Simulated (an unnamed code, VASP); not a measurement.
**Cross-check of Cs2SnBr6 between VASP and the unnamed code**

Aim: how closely do two programs agree when they are given the same cell, functional and k mesh? The cell is taken from a series of runs on this material, whose earlier steps may have relaxed, scaled, displaced or heated it; both programs get it as it stands.

Main program and level: unnamed code; plane waves, with VASP 6.6.1 beside it; HSE06.

### Step 1. The structure

It takes space group Fm-3m (No. 225, cubic). The conventional cell has a = 10.827 Å, b = 10.827 Å, c = 10.827 Å, α = 90.00°, β = 90.00°, γ = 90.00°. Cs has 12 Br at 3.83 Å nearest. Nearest to Sn lie 6 Br at 2.61 Å. Nearest to Br lie 1 Sn at 2.61 Å and 4 Cs at 3.83 Å. Farther neighbours and most contacts between anions are not listed.

Structure file:

```cif
data_structure
_symmetry_space_group_name_H-M 'Fm-3m'
_symmetry_Int_Tables_number 225
_cell_length_a 10.8265
_cell_length_b 10.8265
_cell_length_c 10.8265
_cell_angle_alpha 90.000
_cell_angle_beta 90.000
_cell_angle_gamma 90.000
_cell_volume 1269.01
loop_
_atom_site_label
_atom_site_type_symbol
_atom_site_symmetry_multiplicity
_atom_site_Wyckoff_symbol
_atom_site_fract_x
_atom_site_fract_y
_atom_site_fract_z
_atom_site_occupancy
Cs1 Cs 8 c 0.25000 0.25000 0.75000 1
Sn1 Sn 4 a 0.00000 0.00000 0.00000 1
Br1 Br 24 e 0.50000 0.00000 0.74148 1
```

### Step 2. The unnamed code: single point, HSE06

The unnamed code runs on its default PAW (the set named soft_2) files.

With cell and atoms fixed, the geometry can't cause a difference; cores, projectors, grids and the points listed under the comparison can.

input.yaml

```yaml
crystal:
  lattice:
    - [0.0, 5.41325, 5.41325]
    - [5.41325, 0.0, 5.41325]
    - [5.41325, 5.41325, 0.0]
  atoms:
    - { symbol: Cs, position: [0.75, 0.75, 0.75] }
    - { symbol: Cs, position: [0.25, 0.25, 0.25] }
    - { symbol: Sn, position: [0.0, 0.0, 0.0] }
    - { symbol: Br, position: [0.2414846498, 0.2414846498, 0.7585153502] }
    - { symbol: Br, position: [0.7585153502, 0.7585153502, 0.2414846498] }
    - { symbol: Br, position: [0.7585153502, 0.2414846498, 0.2414846498] }
    - { symbol: Br, position: [0.2414846498, 0.7585153502, 0.2414846498] }
    - { symbol: Br, position: [0.2414846498, 0.7585153502, 0.7585153502] }
    - { symbol: Br, position: [0.7585153502, 0.2414846498, 0.7585153502] }
kpoints:
  mp_grid: { grid: [2, 2, 2] }
  band_path:
    path:
      - [0.0, 0.0, 0.0]
      - [0.5, 0.0, 0.5]
      - [0.625, 0.25, 0.625]
      - [0.375, 0.375, 0.75]
      - [0.5, 0.5, 0.5]
      - [0.5, 0.25, 0.75]
    npoints: 1
hamiltonian:
  xc: hse06
scf:
  occupations: { method: fixed }
  n_extra_bands: 7
output:
  eigenvalues: true
```

The run is started by

```sh
dft run input.yaml --threads 24 --pin off --max-ram 82944MiB --backend cuda --events-out ev --progress --plain --runs-dir out --devices 1 --max-vram 78GiB
```

Numbers of over 12 decimals in the logs are rounded to 6 here.

What it wrote:

```text
scf.n_extra_bands = 7 over 37 filled bands (N_el = 74.0): the run solves 44 bands
GPUs: using 1 of 1 available (devices: 1).
Engine: dft, aarch64-unknown-linux-gnu
Pseudopotentials: kind: paw
Pseudopotential: Cs, paw, valence charge 9, recommended cutoff 420 eV (normal), Cs.paw
Pseudopotential: Sn, paw, valence charge 14, recommended cutoff 420 eV (normal), Sn.paw
Pseudopotential: Br, paw, valence charge 7, recommended cutoff 420 eV (normal), Br.paw
Functional definition: HSE06
  parameter a = 0.25
  parameter omega = 0.11/bohr
  exchange = pbe_x - a*pbe_x_sr(omega) + a*exact_x_sr(omega)
  correlation = pbe_c
davidson cushion auto → on  (no smearing: the cushion is to keep the highest requested band from converging to the state above it; pin scf.eigensolver.cushion to override)
[...]
Crystal: 9 atoms, lattice volume = 317.252 Å³
Basis set: ecut = 420 eV, 6183 PW (Γ)
Bands: 44, of which v1, the nominal top of the filled ones, is band 37 counted from 1 (36 counted from 0)
Symmetry: 48 space group operations
Space group: Fm-3m (ITA 225), of the structure as read, at distance tolerance 6.8e-5 Å
k-points: 3 of 8
Non-local potential: Cs, projectors of the file, l = 0: 3, l = 1: 2, l = 2: 2, l = 3: 2
Non-local potential: Sn, projectors of the file, l = 0: 2, l = 1: 2, l = 2: 2, l = 3: 2
Non-local potential: Br, projectors of the file, l = 0: 2, l = 1: 2, l = 2: 2
PAW form: soft (Blöchl's): semilocal exchange-correlation on the pseudo side does not see the compensation charge
PAW frozen core: Cs, regenerated for the run's functional, and the local potential with it (the file was generated under x = pbe(κ = 0.804, μ = 0.219515), c = pbe(β = 0.066725))
PAW frozen core: Sn, regenerated for the run's functional, and the local potential with it (the file was generated under x = pbe(κ = 0.804, μ = 0.219515), c = pbe(β = 0.066725))
PAW frozen core: Br, regenerated for the run's functional, and the local potential with it (the file was generated under x = pbe(κ = 0.804, μ = 0.219515), c = pbe(β = 0.066725))
PAW one-centre angular grid: Cs, 194 points (default); XC on 96 Gauss nodes
PAW one-centre angular grid: Sn, 590 points (default); XC on 64 Gauss nodes
PAW one-centre angular grid: Br, 110 points (default); XC on 64 Gauss nodes
Initial density: superposition of atomic densities (neutral atoms: chi_scale 0, normalization atom), corrected by the library's trained network
Initial wavefunctions: pseudopotential atomic-orbital guess
[...]
Functional: x = pbe(κ = 0.804, μ = 0.219515), c = pbe(β = 0.066725), warm-up for x = pbe(κ = 0.804, μ = 0.219515) + 0.25 (exact − pbe) at short range (hse, ω = 0.207870 Å⁻¹), c = pbe(β = 0.066725); HSE06 as pw.x's `hse` composes it (authors' and Libxc's form: `xc: wpbeh`)
SCF iter   1: F=—  HF=-34075.923045 eV  |F-HF|=—  |Δ(HF+E_count)|=         —  Δρ=1.15e-3  dr2=5.26e-3  ethr=1.77e-3  ⟨swp⟩=19.3  Hψ=655  notcnv=1
preconditioner: auto → none  [insulator: Δε(μ)=1.400 eV  Ē_g=10.573 eV  n_scr=58 (ndim 8)  ℏωp=16.1 eV  f_vac=0.023]
SCF iter   2: F=—  HF=-34075.926908 eV  |F-HF|=—  |Δ(HF+E_count)|=   3.86e-3  Δρ=4.07e-4  dr2=1.03e-3  ethr=7.11e-6  ⟨swp⟩=7.7  Hψ=547  notcnv=0  defer=2
[...]
SCF iter   4: F=-34075.926926 eV  HF=-34075.926914 eV  |F-HF|=1.19e-5  |Δ(HF+E_count)|=   2.27e-5  Δρ=1.09e-4  dr2=3.57e-5  ethr=3.27e-7  ⟨swp⟩=4.3  Hψ=330  notcnv=0  defer=2
SCF 1 stopped early in 4 iterations: F = -34075.926926 eV  dr2 = 3.57e-5
  greatest PAW one-centre occupation: 0.993 electrons in one spin orbital (limit 2), on the Sn atom at site 2 (counted from 0), in its partial waves of l = 2
[...]
Exchange kernel: α = 0.2500, screened, ω = 0.2079 Å⁻¹, Wigner–Seitz truncation, v(0) = 1019.9205 eV·Å³, q-mesh 2×2×2, nearest image of the exchange supercell L = 15.31 Å, pair-density grid 27×27×27, without the augmentation charges, whose exchange is taken in its separable form by FFT convolution over the k-point mesh (sized by the pseudopotential files, 45×45×45 at the most), smooth part of the exact exchange by density-matrix convolution in up to 2.15 GiB of GPU memory as planned if the GPU has room (build and FFT work areas not counted)
Frozen-core exchange: fock
SCF iter   1: F=—  HF=-34101.730664 eV  |F-HF|=—  |Δ(HF+E_count)|=         —  Δρ=3.87e-3  dr2=4.45e-2  ethr=4.82e-7  ⟨swp⟩=11.3  Hψ=858  notcnv=0
preconditioner: auto → none  [insulator: Δε(μ)=2.508 eV  Ē_g=12.136 eV  n_scr=58 (ndim 8)  ℏωp=16.1 eV  f_vac=0.023]
SCF iter   2: F=—  HF=-34101.719324 eV  |F-HF|=—  |Δ(HF+E_count)|=   1.13e-2  Δρ=1.73e-3  dr2=1.30e-2  ethr=4.82e-7  ⟨swp⟩=7.0  Hψ=544  notcnv=0
[...]
SCF iter   7: F=-34101.731672 eV  HF=-34101.731672 eV  |F-HF|=1.99e-8  |Δ(HF+E_count)|=   7.49e-6  Δρ=1.06e-5  dr2=4.41e-7  ethr=1.23e-8  ⟨swp⟩=4.7  Hψ=382  notcnv=0
SCF 2 stopped early in 7 iterations: F = -34101.731672 eV  dr2 = 4.41e-7
hybrid outer 1: dexx = +1.878e-2 eV, tail = 8.15e-5 eV
[...]
Exchange kernel: α = 0.2500, screened, ω = 0.2079 Å⁻¹, Wigner–Seitz truncation, v(0) = 1019.9205 eV·Å³, q-mesh 2×2×2, nearest image of the exchange supercell L = 15.31 Å, pair-density grid 27×27×27, without the augmentation charges, whose exchange is taken in its separable form by FFT convolution over the k-point mesh (sized by the pseudopotential files, 45×45×45 at the most), smooth part of the exact exchange by density-matrix convolution in up to 2.15 GiB of GPU memory as planned if the GPU has room (build and FFT work areas not counted)
Frozen-core exchange: fock
SCF iter   1: F=—  HF=-34101.732992 eV  |F-HF|=—  |Δ(HF+E_count)|=         —  Δρ=2.92e-5  dr2=1.03e-6  ethr=5.51e-7  ⟨swp⟩=4.0  Hψ=341  notcnv=0
[...]
SCF iter   2: F=—  HF=-34101.732993 eV  |F-HF|=—  |Δ(HF+E_count)|=   1.39e-6  Δρ=1.35e-5  dr2=3.39e-7  ethr=1.33e-9  ⟨swp⟩=5.3  Hψ=529  notcnv=0
iter 3 solved again at ethr=2.63e-11 eV; its pass at ethr=4.01e-10 eV (dr2=1.95e-8 eV) is discarded
SCF iter   3: F=-34101.732993 eV  HF=-34101.732993 eV  |F-HF|=8.42e-9  |Δ(HF+E_count)|=   9.49e-8  Δρ=2.61e-6  dr2=5.88e-8  ethr=2.63e-11  ⟨swp⟩=2.7  Hψ=707  notcnv=0
SCF 3 converged in 3 iterations: F = -34101.732993 eV  dr2 = 5.88e-8
hybrid outer 2: dexx = +8.421e-7 eV, tail = 1.44e-7 eV, Δε = 3.67e-3 eV (about 1.75e-4 eV left of the loop's levels)
the search or the solves at the SCF's close seem to have found levels that the self-consistency loop had missed (the run counts 1). By its estimate they hold under 1e-12 electrons; where the run keeps them, the occupations were computed again with them
[...]
NSCF: frozen V_eff on 6 k-points
hybrid SCF converged: 2 outer / 10 inner (+4 warm-up), last move |dexx| = 8.42e-7 eV, tail = 1.44e-7 eV
Stability not checked: this state was not tested for a lower state beside it, because the functional holds exact exchange (a hybrid, or Hartree-Fock), whose exchange loop this test does not read (fock_operator; see scf.lower_state_search)
Free energy (F): -34101.732994 eV
Frozen-core exchange: fock
Harris-Foulkes:  -34101.732994 eV  (|F-HF|=8.42e-9)
Internal energy: -34101.732994 eV  (E = F + TS)
E sigma→0 (E₀):  -34101.732994 eV
Fermi energy:    2.060742 eV
--- Per-component energies (eV) ---
  E_band       = -466.375880
  E_kinetic    = 1272.124758
  E_local      = -3583.588939  (includes V_loc(G=0)·N_el)
  E_nonlocal   = 449.863417
  E_hartree    = 1473.981051
  E_xc         = -1828.767483
  E_vxc        = -778.048163  (∫ρ·V_xc dr)
  E_exx        = -148.420554  (= α·E_x^exact, valence–valence)
  E_paw        = -28122.794014  (= ΣΔE_a)
  E_vpaw       = -477.841065  (= ΣTr[D̂ρ^β])
  E_aug_tail   = -0.000004  (compensation charges beyond the density's cutoff)
  E_ewald      = -3611.895190
  E_core_change = -2.236035  (= ΣΔE_core)
  E_smearing   = -0.000000  (= −TS)
  E_closure    = -0.000000  (closes the sum)
  Σ components = -34101.732994   (vs F -34101.732994, Δ=0.00e0)
--- Band table (eV) ---
  k-point 0: bands = [... 33 lower, 1.6769, 2.0607, 2.0607, 2.0607, 4.5480, 8.4414, 8.5757, 8.5757, ... 3 higher]
  k-point 1: bands = [... 33 lower, 1.6257, 1.7570, 1.8447, 1.8447, 5.5127, 8.2335, 9.7262, 9.8777, ... 3 higher]
  k-point 2: bands = [... 33 lower, 1.4091, 1.4091, 1.5406, 2.0399, 5.7990, 9.4477, 9.4477, 9.7761, ... 3 higher]
```

Elapsed: 5.3 s, on 1 × NVIDIA GB200 (shared by up to 2 runs) with 24 threads of Arm Neoverse V2, shared host; peak memory 1.2 GiB.

### Step 3. VASP: single point, HSE06

The same cell, functional and mesh now go to VASP, with its own data sets.

Lines of VASP's logs that name or quote its potential files are left out.

The run reads the wave functions of an earlier VASP run, which isn't shown here.

INCAR

```
SYSTEM = Cs2SnBr6
PREC = Accurate
ENCUT = 400
EDIFF = 1E-06
NELM = 100
ISMEAR = 0
SIGMA = 0.01
LREAL = .FALSE.
ALGO = Normal
LHFCALC = .TRUE.
AEXX = 0.25
GGA = PE
HFSCREEN = 0.208
LASPH = .TRUE.
NBANDS = 46
PRECFOCK = Fast
LORBIT = 11
LWAVE = .FALSE.
LCHARG = .FALSE.
ISIF = 2
```

POSCAR

```
Cs2SnBr6
1.0
    0.0000000000      5.4132500000      5.4132500000
    5.4132500000      0.0000000000      5.4132500000
    5.4132500000      5.4132500000      0.0000000000
Cs Sn Br
2 1 6
Direct
    0.7500000000      0.7500000000      0.7500000000
    0.2500000000      0.2500000000      0.2500000000
    0.0000000000      0.0000000000      0.0000000000
    0.2414846498      0.2414846498      0.7585153502
    0.7585153502      0.7585153502      0.2414846498
    0.7585153502      0.2414846498      0.2414846498
    0.2414846498      0.7585153502      0.2414846498
    0.2414846498      0.7585153502      0.7585153502
    0.7585153502      0.2414846498      0.7585153502
```

KPOINTS

```
Automatic mesh
0
Gamma
2 2 2
0 0 0
```

The projector-augmented-wave data sets are Cs_sv, Sn_d and Br (PBE family, release 64).

The run is started by

```sh
export OMP_NUM_THREADS=3
mpirun -np 1 vasp_std
```

What it wrote:

```text
[banner, memory and clock lines left out]
running    1 mpi-ranks, on    1 nodes
 distrk:  each k-point on    1 cores,    1 groups
 distr:  one band on    1 cores,    1 groups
 Offloading initialized ...    1 GPUs detected
 POSCAR found type information on POSCAR CsSnBr
 POSCAR found :  3 types and       9 ions
 LDA part: xc-table for (Slater+PW92), standard interpolation
 found WAVECAR, reading the header
 POSCAR, INCAR and KPOINTS ok, starting setup
 FFT: planning ... GRIDC
 FFT: planning ... GRID_SOFT
 FFT: planning ... GRID
 reading WAVECAR
 the WAVECAR file was read successfully
 initial charge from wavefunction
 entering main loop
       N       E                     dE             d eps       ncg     rms          rms(c)
DAV:   1    -0.322325763309E+02   -0.32233E+02   -0.14191E+00   292   0.583E+00    0.203E+00
DAV:   2    -0.322467631232E+02   -0.14187E-01   -0.77885E-02   330   0.113E+00    0.131E+00
DAV:   3    -0.322437452454E+02    0.30179E-02   -0.62184E-03   408   0.405E-01    0.795E-01
DAV:   4    -0.322431544780E+02    0.59077E-03   -0.15189E-03   336   0.174E-01    0.470E-01
DAV:   5    -0.322429627765E+02    0.19170E-03   -0.21667E-04   346   0.778E-02    0.275E-01
DAV:   6    -0.322428954708E+02    0.67306E-04   -0.73166E-05   320   0.464E-02    0.160E-01
DAV:   7    -0.322428782074E+02    0.17263E-04   -0.22032E-05   346   0.244E-02    0.939E-02
DAV:   8    -0.322428750478E+02    0.31596E-05   -0.44429E-06   304   0.118E-02    0.558E-02
DAV:   9    -0.322428755343E+02   -0.48646E-06   -0.14585E-06   210   0.771E-03
   1 F= -.32242876E+02 E0= -.32242876E+02  d E =-.903882E-18
```

Hardware: 1 × NVIDIA H100 80GB HBM3 (shared with other runs) with 1 MPI rank × 3 threads of AMD EPYC 7R13 (Zen 3), shared host.

From OUTCAR (step 3):

```text
ion  position               nearest neighbor table
   1  0.750  0.750  0.750-
   2  0.250  0.250  0.250-
   3  0.000  0.000  0.000-   4 2.61   5 2.61   6 2.61   7 2.61   8 2.61   9 2.61
   4  0.241  0.241  0.759-   3 2.61
   5  0.759  0.759  0.241-   3 2.61
   6  0.759  0.241  0.241-   3 2.61
   7  0.241  0.759  0.241-   3 2.61
   8  0.241  0.759  0.759-   3 2.61
   9  0.759  0.241  0.759-   3 2.61

  LATTYP: Found a face centered cubic cell.
 ALAT       =    10.8265000000

 Subroutine GETGRP returns: Found 48 space group operations
 (whereof 48 operations were pure point group operations)

The static configuration has the point symmetry O_h .

 Found      3 irreducible k-points:

   k-points           NKPTS =      3   k-points in BZ     NKDIM =      8   number of bands    NBANDS=     46

   dimension x,y,z NGX =    50 NGY =   50 NGZ =   50
   dimension x,y,z NGXF=   100 NGYF=  100 NGZF=  100

   ENCUT  =  400.0 eV  29.40 Ry    5.42 a.u.  12.48 12.48 12.48*2*pi/ulx,y,z

   NELECT =      74.0000    total number of electrons

 k-points in reciprocal lattice and weights: Automatic mesh
   0.00000000  0.00000000  0.00000000       0.125
   0.50000000  0.00000000  0.00000000       0.500
   0.50000000  0.50000000  0.00000000       0.375

  exchange ACFDT corr.  =         0.00000000  see jH, gK, PRB 81, 115126

 average (electrostatic) potential at core
       1 -44.1474       2 -44.1474       3-100.4836       4 -60.2682       5 -60.2682
       6 -60.2682       7 -60.2682       8 -60.2682       9 -60.2682

 E-fermi :  -0.6274

 k-point     1 :       0.0000    0.0000    0.0000
  band No.  band energies     occupation
    ...
     33      -1.0718      2.00000
     34      -1.0718      2.00000
     35      -0.6869      2.00000
     36      -0.6869      2.00000
     37      -0.6869      2.00000
     38       1.8002      0.00000
     39       5.6897      0.00000
     40       5.8283      0.00000
     41       5.8283      0.00000
     42       5.8283      0.00000
    ...

 k-point     2 :       0.5000    0.0000    0.0000
  band No.  band energies     occupation
    ...
     33      -1.1228      2.00000
     34      -1.1228      2.00000
     35      -0.9894      2.00000
     36      -0.9049      2.00000
     37      -0.9049      2.00000
     38       2.7638      0.00000
     39       5.4874      0.00000
     40       6.9775      0.00000
     41       7.1325      0.00000
     42       7.1325      0.00000
    ...

 k-point     3 :       0.5000    0.5000    0.0000
  band No.  band energies     occupation
    ...
     33      -1.4623      2.00000
     34      -1.3391      2.00000
     35      -1.3391      2.00000
     36      -1.2088      2.00000
     37      -0.7098      2.00000
     38       3.0488      0.00000
     39       6.7045      0.00000
     40       6.7045      0.00000
     41       7.0344      0.00000
     42       7.5637      0.00000
    ...

  Total        1.9623080      1.9623080      1.9623080      0.0000000     -0.0000000      0.0000000
  in kB        9.9099966      9.9099966      9.9099966      0.0000000     -0.0000000      0.0000000
  external PRESSURE =       9.9099966 kB  Pullay stress =       0.0000000 kB

  energy-cutoff  :      400.00
  volume of cell :      317.25
      direct lattice vectors                 reciprocal lattice vectors
     0.000000000  5.413250000  5.413250000    -0.092365954  0.092365954  0.092365954
     5.413250000  0.000000000  5.413250000     0.092365954 -0.092365954  0.092365954
     5.413250000  5.413250000  0.000000000     0.092365954  0.092365954 -0.092365954

 POSITION                                       TOTAL-FORCE (eV/Angst)
 -----------------------------------------------------------------------------------
      8.11988      8.11988      8.11988         0.000000     -0.000000      0.000000
      2.70662      2.70662      2.70662        -0.000000      0.000000      0.000000
      0.00000      0.00000      0.00000        -0.000000      0.000000     -0.000000
      5.41325      5.41325      2.61443        -0.000000      0.000000     -0.072195
      5.41325      5.41325      8.21207        -0.000000      0.000000      0.072195
      2.61443      5.41325      5.41325        -0.072195      0.000000      0.000000
      5.41325      2.61443      5.41325        -0.000000     -0.072195      0.000000
      8.21207      5.41325      5.41325         0.072195      0.000000      0.000000
      5.41325      8.21207      5.41325        -0.000000      0.072195      0.000000
 -----------------------------------------------------------------------------------
    total drift:                               -0.000022     -0.000005      0.000008

  FREE ENERGIE OF THE ION-ELECTRON SYSTEM (eV)
  ---------------------------------------------------
  free  energy   TOTEN  =       -32.2428755343 eV

  energy  without entropy=      -32.2428755343  energy(sigma->0) =      -32.24287553

 total charge
# of ion       s       p       d       tot
------------------------------------------
    1        2.146   4.746   0.019   6.910
    2        2.146   4.746   0.019   6.910
    3        0.978   0.977  10.157  12.112
    4        1.610   3.288   0.012   4.910
    5        1.610   3.288   0.012   4.910
    6        1.610   3.288   0.012   4.910
    7        1.610   3.288   0.012   4.910
    8        1.610   3.288   0.012   4.910
    9        1.610   3.288   0.012   4.910
--------------------------------------------------
tot         14.927  30.200  10.265  55.391
```

The run ends at a pressure of 0.99 GPa, with forces up to 0.072 eV/Å.

### Step 4. Side by side

Known differences besides the potentials themselves: exact exchange at q = 0 is treated differently, which shows on coarse meshes; VASP keeps PBE cores, the unnamed code makes them for the functional; fixed occupations in the unnamed code, narrow Gaussian smearing in VASP; the cutoff is 420 eV in the unnamed code and 400 eV in VASP; VASP takes a coarser grid for exact exchange (PRECFOCK = Fast). Total energies have different zeros and are not compared.

Compared:

| quantity | unnamed code | VASP | difference |
| --- | --- | --- | --- |
| gap on the k mesh (eV) | 2.487 | 2.487 | 0.000 |

A gap on the mesh is an upper bound, since the band edges may lie between its points.

### Step 5. What came out

```json
{
  "difference in gap on the k mesh (single point, HSE06)": "1.8e-4 eV"
}
```

**Reading.** The difference in gap on the k mesh is 1.8e-4 eV (single point, HSE06), within the 0.08 eV picked in this series as the mark of a large difference. How closely two codes agree says nothing of how well the functional describes the real material.

[Lines on the potential files, build, host, timing and source positions are cut from VASP's logs without a mark.]

[Logs are printed without paths, hosts, clocks, repeated set-up lines and the standing remarks that a program may print on its own settings, such as how far it seeks lower states.]

[Hosts, paths, dates, database ids (printed as entryN), source tags and the programs' standing remarks are cut or masked in the printed files.]

[VASP runs that did not converge can be left out without a line of their own.]
